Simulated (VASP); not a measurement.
# RbTl3 (Fm-3m) in VASP: notebook

Runs on RbTl3. Level: PBEsol. Tasks: single point.

Everything below comes from runs of VASP 6.6.1. Logs are shortened: lines on timing, memory, paths and dates and some standing lists are left out, and cuts for length are marked.

## Step 1: The cell of the first run

Symmetry: Fm-3m, No. 225, cubic system. The conventional cell has a = 8.236 Å, b = 8.236 Å, c = 8.236 Å, α = 90.00°, β = 90.00°, γ = 90.00°. Within 4.7 Å of Rb (site symmetry m-3m) lie 14 Tl at 3.57 to 4.12 Å. Tl (site symmetry -43m) has 4 Rb at 3.57 Å and 10 Tl at 3.57 to 4.12 Å within 4.7 Å. Tl (site symmetry m-3m) has 8 Tl at 3.57 Å and 6 Rb at 4.12 Å within 4.7 Å.

## Step 2: Single point, PBEsol

The input, INCAR:

```
  PREC = Accurate
  ENCUT = 500
  EDIFF = 1E-6
  ISMEAR = -1
  SIGMA = 0.15
  LREAL = False
  LASPH = True
  NELM = 120
  ALGO = Normal
  ISIF = 2
  LWAVE = False
  LCHARG = False
  GGA = PS
  NBANDS = 32
  GGA_COMPAT = False
```

The input, KPOINTS:

```
Automatic mesh
0
Gamma
  5 5 5
```

The input, POSCAR:

```
RbTl3
1.0
    0.0000000000      4.1179970000      4.1179970000
    4.1179970000      0.0000000000      4.1179970000
    4.1179970000      4.1179970000      0.0000000000
Rb Tl
1 3
Direct
    0.0000000000      0.0000000000      0.0000000000
    0.2500000000      0.2500000000      0.2500000000
    0.7500000000      0.7500000000      0.7500000000
    0.5000000000      0.5000000000      0.5000000000
```

Potentials or basis: VASP PAW PBE potentials, release 64 (Rb_sv, Tl_d).

Started as:

```sh
$ cat potpaw_PBE.64/Rb_sv/POTCAR potpaw_PBE.64/Tl_d/POTCAR > POTCAR
$ mpirun -np 1 vasp_std > vasp.out
```

OUTCAR:

```text
PREC = Accurate
   ENCUT = 500
   EDIFF = 1E-6
   ISMEAR = -1
   LREAL = False
   LASPH = True
   NELM = 120
   ISIF = 2
   GGA = PS

 ion  position               nearest neighbor table
   1  0.000  0.000  0.000-   2 3.57   3 3.57   3 3.57   3 3.57   3 3.57   2 3.57   2 3.57   2 3.57
                             4 4.12   4 4.12   4 4.12   4 4.12   4 4.12   4 4.12
   2  0.250  0.250  0.250-   1 3.57   4 3.57   1 3.57   1 3.57   1 3.57   4 3.57   4 3.57   4 3.57
                             3 4.12   3 4.12   3 4.12   3 4.12   3 4.12   3 4.12
   3  0.750  0.750  0.750-   1 3.57   4 3.57   4 3.57   4 3.57   4 3.57   1 3.57   1 3.57   1 3.57
                             2 4.12   2 4.12   2 4.12   2 4.12   2 4.12   2 4.12
   4  0.500  0.500  0.500-   2 3.57   3 3.57   2 3.57   2 3.57   2 3.57   3 3.57   3 3.57   3 3.57
                             1 4.12   1 4.12   1 4.12   1 4.12   1 4.12   1 4.12

  LATTYP: Found a face centered cubic cell.
 ALAT       =     8.2359940000

  Lattice vectors:

 A1 = (   0.0000000000,   4.1179970000,   4.1179970000)
 A2 = (   4.1179970000,   0.0000000000,   4.1179970000)
 A3 = (   4.1179970000,   4.1179970000,   0.0000000000)

Analysis of symmetry for initial positions (statically):
=====================================================================
 Subroutine PRICEL returns:
 Original cell was already a primitive cell.

 Routine SETGRP: Setting up the symmetry group for a
 face centered cubic supercell.

 Subroutine GETGRP returns: Found 48 space group operations
 (whereof 48 operations were pure point group operations)
 out of a pool of 48 trial point group operations.

The static configuration has the point symmetry O_h .

Analysis of symmetry for dynamics (positions and initial velocities):
=====================================================================
 Subroutine PRICEL returns:
 Original cell was already a primitive cell.

 Routine SETGRP: Setting up the symmetry group for a
 face centered cubic supercell.

 Subroutine GETGRP returns: Found 48 space group operations
 (whereof 48 operations were pure point group operations)
 out of a pool of 48 trial point group operations.

The dynamic configuration has the point symmetry O_h .

 Subroutine INISYM returns: Found 48 space group operations
 (whereof 48 operations are pure point group operations),
 and found     1 'primitive' translations

----------------------------------------------------------------------------------------

                                     Primitive cell

  volume of cell :     139.6652

  direct lattice vectors                    reciprocal lattice vectors
     0.000000000  4.117997000  4.117997000    -0.121418253  0.121418253  0.121418253
     4.117997000  0.000000000  4.117997000     0.121418253 -0.121418253  0.121418253
     4.117997000  4.117997000  0.000000000     0.121418253  0.121418253 -0.121418253

  length of vectors
     5.823727207  5.823727207  5.823727207     0.210302582  0.210302582  0.210302582

  position of ions in fractional coordinates (direct lattice)
     0.000000000  0.000000000  0.000000000
     0.250000000  0.250000000  0.250000000
     0.750000000  0.750000000  0.750000000
     0.500000000  0.500000000  0.500000000

  ion indices of the primitive-cell ions
   primitive index   ion index
                 1           1
                 2           2
                 3           3
                 4           4

----------------------------------------------------------------------------------------

 KPOINTS: Automatic mesh

Automatic generation of k-mesh.
 Grid dimensions read from file:
 generate k-points for:    5    5    5

 Generating k-lattice:

  Cartesian coordinates                     Fractional coordinates (reciprocal lattice)
    -0.024283651  0.024283651  0.024283651     0.200000000  0.000000000  0.000000000
     0.024283651 -0.024283651  0.024283651     0.000000000  0.200000000  0.000000000
     0.024283651  0.024283651 -0.024283651     0.000000000  0.000000000  0.200000000

  Length of vectors
     0.042060516  0.042060516  0.042060516

  Shift w.r.t. Gamma in fractional coordinates (k-lattice)
     0.000000000  0.000000000  0.000000000

 Subroutine IBZKPT returns following result:
 ===========================================

 Found     10 irreducible k-points:

 Following reciprocal coordinates:
            Coordinates               Weight
  0.000000  0.000000  0.000000      1.000000
  0.200000  0.000000  0.000000      8.000000
  0.400000  0.000000  0.000000      8.000000
  0.200000  0.200000  0.000000      6.000000
  0.400000  0.200000  0.000000     24.000000
 -0.400000  0.200000  0.000000     24.000000
 -0.200000  0.200000  0.000000     12.000000
  0.400000  0.400000  0.000000      6.000000
 -0.400000  0.400000  0.000000     12.000000
 -0.400000  0.400000  0.200000     24.000000
   k-points           NKPTS =     10   k-points in BZ     NKDIM =     10   number of bands    NBANDS=     32
   number of dos      NEDOS =    301   number of ions     NIONS =      4
   total plane-waves  NPLWV =  74088
   dimension x,y,z NGX =    42 NGY =   42 NGZ =   42
   dimension x,y,z NGXF=    84 NGYF=   84 NGZF=   84
   ions per type =               1   3
   NGX,Y,Z   is equivalent  to a cutoff of  11.99, 11.99, 11.99 a.u.
   NGXF,Y,Z  is equivalent  to a cutoff of  23.98, 23.98, 23.98 a.u.
 SYSTEM =  unknown system
   PREC   = accura    normal or accurate (medium, high low for compatibility)
   ISTART =      0    job   : 0-new  1-cont  2-samecut
   ICHARG =      2    charge: 1-file 2-atom 10-const
   ISPIN  =      1    spin polarized calculation?
   LNONCOLLINEAR =      F non collinear calculations
   LSORBIT =      F    spin-orbit coupling
   LASPH  =      T    aspherical Exc in radial PAW
   ENCUT  =  500.0 eV  36.75 Ry    6.06 a.u.  10.62 10.62 10.62*2*pi/ulx,y,z
   NELM   =    120;   NELMIN=  2; NELMDL= -5     # of ELM steps
   EDIFF  = 0.1E-05   stopping-criterion for ELM
   LREAL  =      F    real-space projection
   EDIFFG = 0.1E-04   stopping-criterion for IOM
   NSW    =      0    number of steps for IOM
   IBRION =     -1    ionic relax: 0-MD 1-quasi-New 2-CG
   NFREE  =      0    steps in history (QN), initial steepest desc. (CG)
   ISIF   =      2    stress and relaxation
   ISYM   =      2    0-nonsym 1-usesym 2-fastsym
   POTIM  = 0.5000    time-step for ionic-motion
   TEBEG  =    0.0;   TEEND  =   0.0 temperature during run
   PSTRESS=    0.0 pullay stress
   NELECT =      48.0000    total number of electrons
   NUPDOWN=      -1.0000    fix difference up-down
   EMIN   =  10.00;   EMAX   =-10.00  energy-range for DOS
   EFERMI =   0.00;   METHOD = LEGACY
   ISMEAR =    -1;   SIGMA  =   0.15  broadening in eV -4-tet -1-fermi 0-gaus
   EFERMI_NEDOS =   21; number of points for ismear=-14 and -15
   IALGO  =     38    algorithm
   IMIX   =      4    mixing-type and parameters
     AMIX     =   0.40;   BMIX     =  1.00
     AMIX_MAG =   1.60;   BMIX_MAG =  1.00
  volume/ion in A,a.u.               =      34.92       235.63
  Fermi-wavevector in a.u.,A,eV,Ry     =   1.146725  2.166996 17.891360  1.314978
  Thomas-Fermi vector in A             =   2.283408
   LORBIT       =      0    0 simple, 1 ext, 2 COOP (PROOUT), +10 PAW based schemes
   GGA     = PS    functional components
   LHFCALC =     F    Hartree Fock is set to
   AEXX    =    0.0000 exact exchange contribution
   IVDW    =     0    specifies the selected vdW correction
   LEPSILON=     F    determine dielectric tensor
   LRPA    =     F    only Hartree local field effects (RPA)
 non-spin polarized calculation
  energy-cutoff  :      500.00
  volume of cell :      139.67
 maximum number of plane-waves:      3571
   NGX = 21   NGY = 21   NGZ = 21

 number of electron      48.0000017 magnetization

 Free energy of the ion-electron system (eV)
  ---------------------------------------------------
  ext. energy  EPLUGINS =         0.00000000
  ---------------------------------------------------
  free energy    TOTEN  =        -8.97761810 eV

  energy without entropy =       -8.81537676  energy(sigma->0) =       -8.89649743

 E-fermi :   3.9858     XC(G=0):  -9.1716

 val. band max:        3.9288493253   @ k =   0.2000   0.0000   0.0000
 cond. band min:       4.0943352601   @ k =  -0.2000   0.2000   0.0000
 fundamental gap:      0.1654859348
 Fermi energy:         3.9857918029

 k-point     1 :       0.0000    0.0000    0.0000
  band No.  band energies     occupation
      1     -23.4798      2.00000
      2      -7.9693      2.00000
      3      -7.9693      2.00000
      4      -7.9693      2.00000
      5      -7.6216      2.00000
      6      -7.6216      2.00000
[... 24 lines left out ...]
     31       8.1928      0.00000
     32       8.1928      0.00000

 k-point     2 :       0.2000    0.0000    0.0000
  band No.  band energies     occupation
      1     -23.4794      2.00000
      2      -7.9621      2.00000
      3      -7.9621      2.00000
      4      -7.9324      2.00000
      5      -7.5922      2.00000
      6      -7.5922      2.00000
[... 24 lines left out ...]
     31       7.8313      0.00000
     32       8.9722      0.00000

 k-point     3 :       0.4000    0.0000    0.0000
  band No.  band energies     occupation
      1     -23.4789      2.00000
      2      -7.9451      2.00000
      3      -7.9451      2.00000
      4      -7.8304      2.00000
      5      -7.5770      2.00000
      6      -7.5483      2.00000
[... 24 lines left out ...]
     31       9.4711      0.00000
     32      10.4371      0.00000

 k-point     4 :       0.2000    0.2000    0.0000
  band No.  band energies     occupation
      1     -23.4793      2.00000
      2      -7.9688      2.00000
      3      -7.9356      2.00000
      4      -7.9356      2.00000
      5      -7.6046      2.00000
      6      -7.5630      2.00000
[... 164 lines left out ...]
     31       8.7508      0.00000
     32       8.7508      0.00000

 k-point     9 :      -0.4000    0.4000    0.0000
  band No.  band energies     occupation
      1     -23.4785      2.00000
      2      -7.8757      2.00000
      3      -7.8611      2.00000
      4      -7.8546      2.00000
      5      -7.5983      2.00000
      6      -7.5773      2.00000
[... 24 lines left out ...]
     31       9.0887      0.00000
     32      10.0072      0.00000

 k-point    10 :      -0.4000    0.4000    0.2000
  band No.  band energies     occupation
      1     -23.4785      2.00000
      2      -7.9060      2.00000
      3      -7.8669      2.00000
      4      -7.8515      2.00000
      5      -7.5880      2.00000
      6      -7.5784      2.00000
[... 24 lines left out ...]
     31       9.6819      0.00000
     32       9.7040      0.00000

------------------------ aborting loop because EDIFF is reached ----------------------------------------

  FORCE on cell =-STRESS in cart. coord.  units (eV):
  Direction    XX          YY          ZZ          XY          YZ          ZX
  --------------------------------------------------------------------------------------
  -------------------------------------------------------------------------------------
  Total       -1.6338827     -1.6338827     -1.6338827     -0.0000000      0.0000000     -0.0000000
  in kB      -18.7431842    -18.7431842    -18.7431842     -0.0000000      0.0000000     -0.0000000
  external PRESSURE =     -18.7431842 kB  Pullay stress =       0.0000000 kB

 VOLUME and BASIS-vectors are now :
 -----------------------------------------------------------------------------
  energy-cutoff  :      500.00
  volume of cell :      139.67
      direct lattice vectors                 reciprocal lattice vectors
     0.000000000  4.117997000  4.117997000    -0.121418253  0.121418253  0.121418253
     4.117997000  0.000000000  4.117997000     0.121418253 -0.121418253  0.121418253
     4.117997000  4.117997000  0.000000000     0.121418253  0.121418253 -0.121418253

 POSITION                                       TOTAL-FORCE (eV/Angst)
 -----------------------------------------------------------------------------------
      0.00000      0.00000      0.00000         0.000000      0.000000     -0.000000
      2.05900      2.05900      2.05900         0.000000      0.000000     -0.000000
      6.17700      6.17700      6.17700        -0.000000     -0.000000      0.000000
      4.11800      4.11800      4.11800         0.000000      0.000000     -0.000000
 -----------------------------------------------------------------------------------
    total drift:                               -0.000000     -0.000000      0.000000

  FREE ENERGIE OF THE ION-ELECTRON SYSTEM (eV)
  ---------------------------------------------------
  free  energy   TOTEN  =        -8.9776181004 eV

  energy  without entropy=       -8.8153767641  energy(sigma->0) =       -8.89649743
```

It took 46 s on 1 thread of Intel Xeon (Emerald Rapids), shared host; peak memory 0.26 GiB.

What came out:

| Item | Value |
| --- | --- |
| Free energy | -8.9776 eV |
| Pressure | -1.9 GPa |
| Band gap on the k mesh | zero (filled and empty bands touch) |

Caveat: the PAW data sets were made with another functional, which shifts forces and pressure a little; spin-orbit coupling is left out, which moves the levels of the heavy elements.

## Step 3: Single point, PBEsol

The input, INCAR:

```
SYSTEM = RbTl3
PREC = Accurate ; ENCUT = 500
EDIFF = 1E-6 ; ISMEAR = -1
SIGMA = 0.15 ; LREAL = .False.
LASPH = .True. ; NELM = 120
ALGO = Normal ; ISIF = 2
LWAVE = .False. ; LCHARG = .True.
GGA = PS ; LELF = .True.
LVHAR = .True. ; NBANDS = 32
GGA_COMPAT = .False.
```

The input, KPOINTS:

```
regular mesh
0
Gamma
  4 4 4
  0 0 0
```

POSCAR is that of step 2.

Potentials or basis: VASP PAW PBE potentials, release 64 (Rb_sv, Tl_d).

Started as:

```sh
$ cat potpaw_PBE.64/Rb_sv/POTCAR potpaw_PBE.64/Tl_d/POTCAR > POTCAR
$ mpirun -np 1 vasp_std > vasp.out
```

Run time: 32 s. Hardware: 1 thread of Intel Xeon (Emerald Rapids), shared host; peak memory 0.25 GiB.

Results (log left out):

```
Free energy            : -9.0475 eV
Pressure               : -2.1 GPa
Band gap on the k mesh : zero (bands 24 and 25 overlap by 0.38 eV)
```

Levels at points of the mesh, in eV from the Fermi level:
```tsv
k point	band 22	band 23	band 24	band 25	band 26	band 27
(0.00, 0.00, 0.00)	-3.48	-0.10	-0.10	-0.10	0.93	0.93
(0.50, 0.00, 0.00)	-4.45	-0.64	-0.64	0.15	1.43	1.43
(0.50, 0.50, 0.00)	-5.62	-1.27	-1.27	0.11	3.11	3.11
```

Caveat: the PAW data sets were made with another functional, which shifts forces and pressure a little; spin-orbit coupling is left out, which moves the levels of the heavy elements.

## Step 4: Single point, PBEsol

The input, INCAR:

```
  PREC = Accurate
  ENCUT = 500
  EDIFF = 1E-6
  ISMEAR = -1
  SIGMA = 0.15
  LREAL = F
  LASPH = T
  NELM = 120
  ALGO = Normal
  ISIF = 2
  LWAVE = F
  LCHARG = F
  GGA = PS
  NBANDS = 32
  GGA_COMPAT = F
```

The input, KPOINTS:

```
regular mesh
0
Gamma
  3 3 3
```

POSCAR is that of step 3.

Started as:

```sh
$ cat potpaw_PBE.64/Rb_sv/POTCAR potpaw_PBE.64/Tl_d/POTCAR > POTCAR
$ mpirun -np 1 vasp_std > vasp.out
```

Run time: 22 s. Hardware: 1 thread of Intel Xeon 8481C, shared host; peak memory 0.25 GiB.

The run converged. Its results:

- Free energy: -9.1911 eV
- Pressure: -2.7 GPa
- Band gap on the k mesh: zero (filled and empty bands touch)

Levels at points of the mesh, in eV from the Fermi level:
| k point | band 20 | band 21 | band 22 | band 23 | band 24 | band 25 | band 26 | band 27 | band 28 | band 29 |
| --- | --- | --- | --- | --- | --- | --- | --- | --- | --- | --- |
| (0.00, 0.00, 0.00) | -8.30 | -4.77 | -3.39 | -0.03 | -0.03 | -0.03 | 1.01 | 1.01 | 1.01 | 4.05 |

Caveat: the k points lie up to 0.44 Å⁻¹ apart; the PAW data sets were made with another functional, which shifts forces and pressure a little; spin-orbit coupling is left out, which moves the levels of the heavy elements.

## Step 5: The runs side by side

```csv
k mesh,gap on the mesh (eV),pressure (GPa)
5 × 5 × 5,none,-1.9
4 × 4 × 4,none,-2.1
3 × 3 × 3,none,-2.7
```

Alike in all rows: task single point; level PBEsol; potentials or basis VASP PAW PBE potentials, release 64 (Rb_sv, Tl_d); no spin polarisation; cell as given; cutoff (eV) 500; smearing fermi-dirac 0.15 eV.

Caveats: some runs use coarse meshes; the PAW data sets were made with another functional, which shifts forces and pressure a little; spin-orbit coupling is left out, which moves the levels of the heavy elements.

Total energies depend on the potentials used, so only differences within one code and one set of settings carry meaning.

The gap in the log of VASP goes by the Fermi energy; the results here count the filled bands.